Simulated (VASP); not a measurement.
# NaWO3 (Pm-3m) in VASP: further runs, part 2 of 2

VASP 6.6.1. Earlier steps stand in the parts before.

## 4. Single point, r2SCAN

This run uses another cell than the first one, of 11.65 Å³/atom.

The input, POSCAR:

```
NaWO3
1.0
    3.8764585157      0.0000000000      0.0000000000
    0.0000000000      3.8764585157      0.0000000000
    0.0000000000      0.0000000000      3.8764585157
Na W O
1 1 3
Direct
    0.0000000000      0.0000000000      0.0000000000
    0.5000000000      0.5000000000      0.5000000000
    0.5000000000      0.5000000000      0.0000000000
    0.0000000000      0.5000000000      0.5000000000
    0.5000000000      0.0000000000      0.5000000000
```

The input, INCAR.step1:

```
SYSTEM = NaWO3
  PREC = Accurate
  ENCUT = 520
  ISMEAR = 0
  SIGMA = 0.1
  LREAL = .False.
  LASPH = .True.
  NELM = 80
  NBANDS = 28
  GGA = PE
  ALGO = Normal
  EDIFF = 1E-4
  LWAVE = .True.
  LCHARG = .False.
```

The input, INCAR.step2:

```
SYSTEM = NaWO3
  PREC = Accurate
  ENCUT = 520
  EDIFF = 1E-7
  ISMEAR = 0
  SIGMA = 0.1
  LREAL = .False.
  LASPH = .True.
  NELM = 80
  ALGO = Normal
  ISIF = 2
  LWAVE = .False.
  LCHARG = .False.
  METAGGA = R2SCAN
  LMIXTAU = .True.
  NBANDS = 28
  ISTART = 1
```

The input, KPOINTS:

```
Automatic mesh
0
Gamma
  10 10 10
  0 0 0
```

Potentials or basis: VASP PAW PBE potentials, release 64 (Na_pv, W_sv, O).

Started as:

```sh
cat potpaw_PBE.64/Na_pv/POTCAR potpaw_PBE.64/W_sv/POTCAR potpaw_PBE.64/O/POTCAR > POTCAR
cp INCAR.step1 INCAR
mpirun -np 1 vasp_std > vasp.out
cp INCAR.step2 INCAR
mpirun -np 1 vasp_std > vasp.out
```

OUTCAR:

```text
SYSTEM = NaWO3
   PREC = Accurate
   ENCUT = 520
   EDIFF = 1E-7
   ISMEAR = 0
   LREAL = .False.
   LASPH = .True.
   NELM = 80
   ISIF = 2
   METAGGA = R2SCAN
   ISTART = 1

 ion  position               nearest neighbor table
   1  0.000  0.000  0.000-
   2  0.500  0.500  0.500-   3 1.94   4 1.94   5 1.94   3 1.94   5 1.94   4 1.94
   3  0.500  0.500  0.000-   2 1.94   2 1.94
   4  0.000  0.500  0.500-   2 1.94   2 1.94
   5  0.500  0.000  0.500-   2 1.94   2 1.94

  LATTYP: Found a simple cubic cell.
 ALAT       =     3.8764585157

  Lattice vectors:

 A1 = (   3.8764585157,   0.0000000000,   0.0000000000)
 A2 = (   0.0000000000,   3.8764585157,   0.0000000000)
 A3 = (   0.0000000000,   0.0000000000,   3.8764585157)

Analysis of symmetry for initial positions (statically):
=====================================================================
 Subroutine PRICEL returns:
 Original cell was already a primitive cell.

 Routine SETGRP: Setting up the symmetry group for a
 simple cubic supercell.

 Subroutine GETGRP returns: Found 48 space group operations
 (whereof 48 operations were pure point group operations)
 out of a pool of 48 trial point group operations.

The static configuration has the point symmetry O_h .

Analysis of symmetry for dynamics (positions and initial velocities):
=====================================================================
 Subroutine PRICEL returns:
 Original cell was already a primitive cell.

 Routine SETGRP: Setting up the symmetry group for a
 simple cubic supercell.

[... 123 lines left out ...]
   EMIN   =  10.00;   EMAX   =-10.00  energy-range for DOS
   EFERMI =   0.00;   METHOD = LEGACY
   ISMEAR =     0;   SIGMA  =   0.10  broadening in eV -4-tet -1-fermi 0-gaus
   EFERMI_NEDOS =   21; number of points for ismear=-14 and -15
   IALGO  =     38    algorithm
   IMIX   =      4    mixing-type and parameters
     AMIX     =   0.40;   BMIX     =  1.00
     AMIX_MAG =   1.60;   BMIX_MAG =  1.00
  volume/ion in A,a.u.               =      11.65        78.62
  Fermi-wavevector in a.u.,A,eV,Ry     =   1.432170  2.706409 27.907056  2.051111
  Thomas-Fermi vector in A             =   2.551827
   LORBIT       =      0    0 simple, 1 ext, 2 COOP (PROOUT), +10 PAW based schemes
   METAGGA = R2SCAN    functional components
   LHFCALC =     F    Hartree Fock is set to
   AEXX    =    0.0000 exact exchange contribution
   IVDW    =     0    specifies the selected vdW correction
   LEPSILON=     F    determine dielectric tensor
   LRPA    =     F    only Hartree local field effects (RPA)
 non-spin polarized calculation
 Gauss-broadening in eV      SIGMA  =   0.10
  energy-cutoff  :      520.00
  volume of cell :       58.25
 maximum number of plane-waves:      1596
 NGX is ok and might be reduce to    30
   NGX = 15   NGY = 15   NGZ = 15

 number of electron      39.0000041 magnetization

 Free energy of the ion-electron system (eV)
  ---------------------------------------------------
  ext. energy  EPLUGINS =         0.00000000
  ---------------------------------------------------
  free energy    TOTEN  =       -84.21750730 eV

  energy without entropy =      -84.20545803  energy(sigma->0) =      -84.21148267

 E-fermi :   5.9827     XC(G=0): -11.5487

 val. band max:        5.9631032758   @ k =   0.2000   0.1000   0.0000
 cond. band min:       5.9874367206   @ k =   0.3000   0.2000   0.1000
 fundamental gap:      0.0243334447
 Fermi energy:         5.9826672970

 k-point     1 :       0.0000    0.0000    0.0000
  band No.  band energies     occupation
      1     -72.3744      2.00000
      2     -35.9428      2.00000
      3     -35.9428      2.00000
      4     -35.9428      2.00000
      5     -19.7051      2.00000
      6     -19.7051      2.00000
[... 733 lines left out ...]
     27      15.9980      0.00000
     28      17.2447      0.00000

 [... further k-points ...]

------------------------ aborting loop because EDIFF is reached ----------------------------------------

  FORCE on cell =-STRESS in cart. coord.  units (eV):
  Direction    XX          YY          ZZ          XY          YZ          ZX
  --------------------------------------------------------------------------------------
  -------------------------------------------------------------------------------------
  Total        0.6594493      0.6594493      0.6594493     -0.0000000      0.0000000      0.0000000
  in kB       18.1378825     18.1378825     18.1378825     -0.0000000      0.0000000      0.0000000
  external PRESSURE =      18.1378825 kB  Pullay stress =       0.0000000 kB

 VOLUME and BASIS-vectors are now :
 -----------------------------------------------------------------------------
  energy-cutoff  :      520.00
  volume of cell :       58.25
      direct lattice vectors                 reciprocal lattice vectors
     3.876458516  0.000000000  0.000000000     0.257967419  0.000000000  0.000000000
     0.000000000  3.876458516  0.000000000     0.000000000  0.257967419  0.000000000
     0.000000000  0.000000000  3.876458516     0.000000000  0.000000000  0.257967419

 POSITION                                       TOTAL-FORCE (eV/Angst)
 -----------------------------------------------------------------------------------
      0.00000      0.00000      0.00000         0.000000      0.000000      0.000000
      1.93823      1.93823      1.93823         0.000000      0.000000      0.000000
      1.93823      1.93823      0.00000         0.000000      0.000000      0.000000
      0.00000      1.93823      1.93823         0.000000      0.000000      0.000000
      1.93823      0.00000      1.93823         0.000000      0.000000      0.000000
 -----------------------------------------------------------------------------------
    total drift:                                0.000000      0.000000     -0.000000

  FREE ENERGIE OF THE ION-ELECTRON SYSTEM (eV)
  ---------------------------------------------------
  free  energy   TOTEN  =       -84.2175072988 eV

  energy  without entropy=      -84.2054580330  energy(sigma->0) =      -84.21148267
```

OSZICAR.step1:

```text
N       E                     dE             d eps       ncg     rms          rms(c)
DAV:   1     0.425384056855E+03    0.42538E+03   -0.21838E+04  3400   0.160E+03
DAV:   2    -0.122436078900E+02   -0.43763E+03   -0.42146E+03  3436   0.468E+02
DAV:   3    -0.464049223256E+02   -0.34161E+02   -0.33757E+02  3668   0.131E+02
DAV:   4    -0.470858617527E+02   -0.68094E+00   -0.67743E+00  3704   0.196E+01
DAV:   5    -0.470947335406E+02   -0.88718E-02   -0.88700E-02  3712   0.240E+00    0.429E+01
DAV:   6    -0.399120281982E+02    0.71827E+01   -0.26085E+01  3612   0.432E+01    0.119E+01
DAV:   7    -0.397368657118E+02    0.17516E+00   -0.15741E+00  3556   0.914E+00    0.110E+01
DAV:   8    -0.397046239425E+02    0.32242E-01   -0.34331E-01  3664   0.579E+00    0.598E+00
DAV:   9    -0.396746423088E+02    0.29982E-01   -0.32937E-02  3404   0.173E+00    0.173E+00
DAV:  10    -0.396703861713E+02    0.42561E-02   -0.15667E-02  3660   0.941E-01    0.891E-02
DAV:  11    -0.396704438629E+02   -0.57692E-04   -0.80147E-04  3788   0.250E-01
   1 F= -.39670444E+02 E0= -.39664410E+02  d E =-.120684E-01
```

It took 3.1 min on 1 thread of AMD EPYC 9R45 (Zen 5), shared host; peak memory 0.2 GiB.

Results:

* Free energy: -84.2175 eV
* Pressure: 1.8 GPa
* Band gap on the k mesh: zero (an odd number of electrons rules out a gap without spin polarisation)

Caveat: the PAW data sets were made with another functional, which shifts forces and pressure a little; spin-orbit coupling is left out, which moves the levels of the heavy elements; an odd number of electrons without spin polarisation forces a metal; a magnetic or distorted state may lie lower.

## 5. Single point, r2SCAN (12.00 Å³/atom)

This run uses another cell than the first one, of 12.00 Å³/atom.

POSCAR: that of step 4 with these lines changed.

```diff
@@ -2,5 +2,5 @@
 1.0
-    3.8764585157      0.0000000000      0.0000000000
-    0.0000000000      3.8764585157      0.0000000000
-    0.0000000000      0.0000000000      3.8764585157
+    3.9148417893      0.0000000000      0.0000000000
+    0.0000000000      3.9148417893      0.0000000000
+    0.0000000000      0.0000000000      3.9148417893
 Na W O
```

The input, INCAR.step1:

```
SYSTEM = NaWO3
PREC = Accurate ; ENCUT = 520
ISMEAR = 0 ; SIGMA = 0.1
LREAL = .False. ; LASPH = .True.
NELM = 80 ; NBANDS = 28
GGA = PE ; ALGO = Normal
EDIFF = 1E-4 ; LWAVE = .True.
LCHARG = .False.
```

The input, INCAR.step2:

```
SYSTEM = NaWO3
PREC = Accurate ; ENCUT = 520
EDIFF = 1E-6 ; ISMEAR = 0
SIGMA = 0.1 ; LREAL = .False.
LASPH = .True. ; NELM = 80
ALGO = Normal ; ISIF = 2
LWAVE = .False. ; LCHARG = .False.
METAGGA = R2SCAN ; LMIXTAU = .True.
NBANDS = 28 ; ISTART = 1
```

The input, KPOINTS:

```
regular mesh
0
Gamma
  10 10 10
  0 0 0
```

Potentials or basis: VASP PAW PBE potentials, release 64 (Na_pv, W_sv, O).

Started as:

```sh
cat potpaw_PBE.64/Na_pv/POTCAR potpaw_PBE.64/W_sv/POTCAR potpaw_PBE.64/O/POTCAR > POTCAR
cp INCAR.step1 INCAR
mpirun -np 1 vasp_std > vasp.out
cp INCAR.step2 INCAR
mpirun -np 1 vasp_std > vasp.out
```

OUTCAR:

```text
SYSTEM = NaWO3
   PREC = Accurate
   ENCUT = 520
   EDIFF = 1E-6
   ISMEAR = 0
   LREAL = .False.
   LASPH = .True.
   NELM = 80
   ISIF = 2
   METAGGA = R2SCAN
   ISTART = 1

 ion  position               nearest neighbor table
   1  0.000  0.000  0.000-
   2  0.500  0.500  0.500-   3 1.96   4 1.96   5 1.96   3 1.96   5 1.96   4 1.96
   3  0.500  0.500  0.000-   2 1.96   2 1.96
[... 949 lines left out ...]
  Direction    XX          YY          ZZ          XY          YZ          ZX
  --------------------------------------------------------------------------------------
  -------------------------------------------------------------------------------------
  Total       -1.8213966     -1.8213966     -1.8213966      0.0000000     -0.0000000      0.0000000
  in kB      -48.6376346    -48.6376346    -48.6376346      0.0000000     -0.0000000      0.0000000
  external PRESSURE =     -48.6376346 kB  Pullay stress =       0.0000000 kB

 VOLUME and BASIS-vectors are now :
 -----------------------------------------------------------------------------
  energy-cutoff  :      520.00
  volume of cell :       60.00
      direct lattice vectors                 reciprocal lattice vectors
     3.914841789  0.000000000  0.000000000     0.255438164  0.000000000  0.000000000
     0.000000000  3.914841789  0.000000000     0.000000000  0.255438164  0.000000000
     0.000000000  0.000000000  3.914841789     0.000000000  0.000000000  0.255438164

 POSITION                                       TOTAL-FORCE (eV/Angst)
 -----------------------------------------------------------------------------------
      0.00000      0.00000      0.00000         0.000000      0.000000      0.000000
      1.95742      1.95742      1.95742         0.000000      0.000000      0.000000
      1.95742      1.95742      0.00000         0.000000      0.000000      0.000000
      0.00000      1.95742      1.95742         0.000000      0.000000      0.000000
      1.95742      0.00000      1.95742         0.000000      0.000000      0.000000
 -----------------------------------------------------------------------------------
    total drift:                                0.000000      0.000000     -0.000000

  FREE ENERGIE OF THE ION-ELECTRON SYSTEM (eV)
  ---------------------------------------------------
  free  energy   TOTEN  =       -84.2020980860 eV

  energy  without entropy=      -84.1897735670  energy(sigma->0) =      -84.19593583
```

OUTCAR.step1:

```text
SYSTEM = NaWO3
   PREC = Accurate
   ENCUT = 520
   ISMEAR = 0
   LREAL = .False.
   LASPH = .True.
[... 977 lines left out ...]
      1.95742      1.95742      0.00000         0.000000      0.000000      0.000000
      0.00000      1.95742      1.95742         0.000000      0.000000      0.000000
      1.95742      0.00000      1.95742         0.000000      0.000000      0.000000
 -----------------------------------------------------------------------------------
    total drift:                                0.000000      0.000000     -0.000000

  FREE ENERGIE OF THE ION-ELECTRON SYSTEM (eV)
  ---------------------------------------------------
  free  energy   TOTEN  =       -39.7100517195 eV

  energy  without entropy=      -39.6977020680  energy(sigma->0) =      -39.70387689
```

Wall time 2.6 min (1 thread of AMD EPYC 9R45 (Zen 5), shared host); peak memory 0.2 GiB.

Results:

* Free energy: -84.2021 eV
* Pressure: -4.9 GPa
* Band gap on the k mesh: zero (an odd number of electrons rules out a gap without spin polarisation)

Caveat: the cell stands under tension; the PAW data sets were made with another functional, which shifts forces and pressure a little; spin-orbit coupling is left out, which moves the levels of the heavy elements; an odd number of electrons without spin polarisation forces a metal; a magnetic or distorted state may lie lower.

## 6. Single point, r2SCAN (12.35 Å³/atom)

This run uses another cell than the first one, of 12.35 Å³/atom.

POSCAR: that of step 5 with these lines changed.

```diff
@@ -2,5 +2,5 @@
 1.0
-    3.9148417893      0.0000000000      0.0000000000
-    0.0000000000      3.9148417893      0.0000000000
-    0.0000000000      0.0000000000      3.9148417893
+    3.9524868082      0.0000000000      0.0000000000
+    0.0000000000      3.9524868082      0.0000000000
+    0.0000000000      0.0000000000      3.9524868082
 Na W O
```

The input, INCAR.step1:

```
SYSTEM = NaWO3
  PREC = Accurate
  ENCUT = 520
  ISMEAR = 0
  SIGMA = 0.1
  LREAL = .False.
  LASPH = .True.
  NELM = 100
  NBANDS = 28
  GGA = PE
  ALGO = Normal
  EDIFF = 1E-4
  LWAVE = .True.
  LCHARG = .False.
```

The input, INCAR.step2:

```
SYSTEM = NaWO3
  PREC = Accurate
  ENCUT = 520
  EDIFF = 1E-6
  ISMEAR = 0
  SIGMA = 0.1
  LREAL = .False.
  LASPH = .True.
  NELM = 100
  ALGO = Normal
  ISIF = 2
  LWAVE = .False.
  LCHARG = .True.
  METAGGA = R2SCAN
  LMIXTAU = .True.
  LELF = .True.
  LVHAR = .True.
  NBANDS = 28
  ISTART = 1
```

KPOINTS is that of step 5.

Potentials or basis: VASP PAW PBE potentials, release 64 (Na_pv, W_sv, O).

Started as:

```sh
cat potpaw_PBE.64/Na_pv/POTCAR potpaw_PBE.64/W_sv/POTCAR potpaw_PBE.64/O/POTCAR > POTCAR
cp INCAR.step1 INCAR
mpirun -np 1 vasp_std > vasp.out
cp INCAR.step2 INCAR
mpirun -np 1 vasp_std > vasp.out
```

It took 2.4 min on 1 thread of AMD EPYC 9R45 (Zen 5), shared host; peak memory 0.2 GiB.

The run converged. Its results:

* Free energy: -84.1197 eV
* Pressure: -10.4 GPa
* Band gap on the k mesh: zero (an odd number of electrons rules out a gap without spin polarisation)

Levels at points of the mesh, in eV from the Fermi level:
| k point | band 15 | band 16 | band 17 | band 18 | band 19 | band 20 | band 21 | band 22 | band 23 | band 24 |
| --- | --- | --- | --- | --- | --- | --- | --- | --- | --- | --- |
| (0.00, 0.00, 0.00) | -4.06 | -4.06 | -3.85 | -3.85 | -3.85 | -1.31 | -1.31 | -1.31 | 2.71 | 2.90 |
| (0.50, 0.00, 0.00) | -5.55 | -5.46 | -4.41 | -3.91 | -3.91 | -1.24 | 1.56 | 1.56 | 2.92 | 5.00 |
| (0.50, 0.50, 0.00) | -5.94 | -5.02 | -4.84 | -4.84 | -2.97 | 1.59 | 1.59 | 2.80 | 4.12 | 7.29 |
| (0.50, 0.50, 0.50) | -7.78 | -7.78 | -2.95 | -2.95 | -2.95 | 2.83 | 2.83 | 2.83 | 5.60 | 9.26 |

Caveat: the cell stands under tension; the PAW data sets were made with another functional, which shifts forces and pressure a little; spin-orbit coupling is left out, which moves the levels of the heavy elements; an odd number of electrons without spin polarisation forces a metal; a magnetic or distorted state may lie lower.

## 7. Single point, r2SCAN (12.82 Å³/atom)

This run uses another cell than the first one, of 12.82 Å³/atom.

POSCAR: that of step 6 with these lines changed.

```diff
@@ -2,5 +2,5 @@
 1.0
-    3.9524868082      0.0000000000      0.0000000000
-    0.0000000000      3.9524868082      0.0000000000
-    0.0000000000      0.0000000000      3.9524868082
+    4.0015910441      0.0000000000      0.0000000000
+    0.0000000000      4.0015910441      0.0000000000
+    0.0000000000      0.0000000000      4.0015910441
 Na W O
```

The input, INCAR.step1:

```
SYSTEM = NaWO3
PREC = Accurate ; ENCUT = 520
ISMEAR = 0 ; SIGMA = 0.1
LREAL = .FALSE. ; LASPH = .TRUE.
NELM = 60 ; NBANDS = 28
GGA = PE ; ALGO = Normal
EDIFF = 1E-4 ; LWAVE = .TRUE.
LCHARG = .FALSE.
```

The input, INCAR.step2:

```
SYSTEM = NaWO3
PREC = Accurate ; ENCUT = 520
EDIFF = 1E-7 ; ISMEAR = 0
SIGMA = 0.1 ; LREAL = .FALSE.
LASPH = .TRUE. ; NELM = 60
ALGO = Normal ; ISIF = 2
LWAVE = .FALSE. ; LCHARG = .FALSE.
METAGGA = R2SCAN ; LMIXTAU = .TRUE.
NBANDS = 28 ; ISTART = 1
```

The input, KPOINTS:

```
Automatic mesh
0
G
  10 10 10
  0 0 0
```

Started as:

```sh
cat potpaw_PBE.64/Na_pv/POTCAR potpaw_PBE.64/W_sv/POTCAR potpaw_PBE.64/O/POTCAR > POTCAR
cp INCAR.step1 INCAR
mpirun -np 1 vasp_std > vasp.out
cp INCAR.step2 INCAR
mpirun -np 1 vasp_std > vasp.out
```

Run time: 2.6 min. Hardware: 1 thread of AMD EPYC 9R45 (Zen 5), shared host; peak memory 0.2 GiB.

It converged, with:

* Free energy: -83.9242 eV
* Pressure: -16.6 GPa
* Band gap on the k mesh: zero (an odd number of electrons rules out a gap without spin polarisation)

Levels at points of the mesh, in eV from the Fermi level:
```tsv
k point	band 16	band 17	band 18	band 19	band 20	band 21	band 22	band 23
(0.00, 0.00, 0.00)	-3.86	-3.69	-3.69	-3.69	-1.25	-1.25	-1.25	2.66
(0.50, 0.00, 0.00)	-5.20	-4.18	-3.74	-3.74	-1.18	1.47	1.47	2.67
(0.50, 0.50, 0.00)	-4.91	-4.61	-4.61	-2.82	1.49	1.49	2.64	3.80
(0.50, 0.50, 0.50)	-7.43	-2.81	-2.81	-2.81	2.67	2.67	2.67	5.64
```

Caveat: the cell stands under tension; the PAW data sets were made with another functional, which shifts forces and pressure a little; spin-orbit coupling is left out, which moves the levels of the heavy elements; an odd number of electrons without spin polarisation forces a metal; a magnetic or distorted state may lie lower.

## 8. Summary

```csv
potentials or basis,cell,cutoff (eV),gap on the mesh (eV),pressure (GPa)
"VASP PAW PBE potentials, release 64 (Na_sv, W_sv, O)","a = 3.797 Å, 5 atoms",660,none,-
"VASP PAW PBE potentials, release 64 (Na_pv, W_sv, O)","a = 3.837 Å, 5 atoms",520,none,9.6
"VASP PAW PBE potentials, release 64 (Na_pv, W_sv, O)","a = 3.876 Å, 5 atoms",520,none,1.8
"VASP PAW PBE potentials, release 64 (Na_pv, W_sv, O)","a = 3.915 Å, 5 atoms",520,none,-4.9
"VASP PAW PBE potentials, release 64 (Na_pv, W_sv, O)","a = 3.952 Å, 5 atoms",520,none,-10.4
"VASP PAW PBE potentials, release 64 (Na_pv, W_sv, O)","a = 4.002 Å, 5 atoms",520,none,-16.6
```

Alike in all rows: task single point; level r2SCAN; no spin polarisation; k mesh 10 × 10 × 10; smearing gaussian 0.1 eV.

Caveats: the PAW data sets were made with another functional, which shifts forces and pressure a little; spin-orbit coupling is left out, which moves the levels of the heavy elements; an odd number of electrons without spin polarisation forces a metal; a magnetic or distorted state may lie lower; the cell stands under tension (at least some runs); the cutoff is under 1.25 times the usual one of these potentials, so pressure, stress and relaxed cells hold a basis-set (Pulay) error (at least some runs); the cell stands under pressure (at least some runs).

Absolute energies hang on the potentials; compare differences alone.

The gap in the log of VASP goes by the Fermi energy; the results here count the filled bands.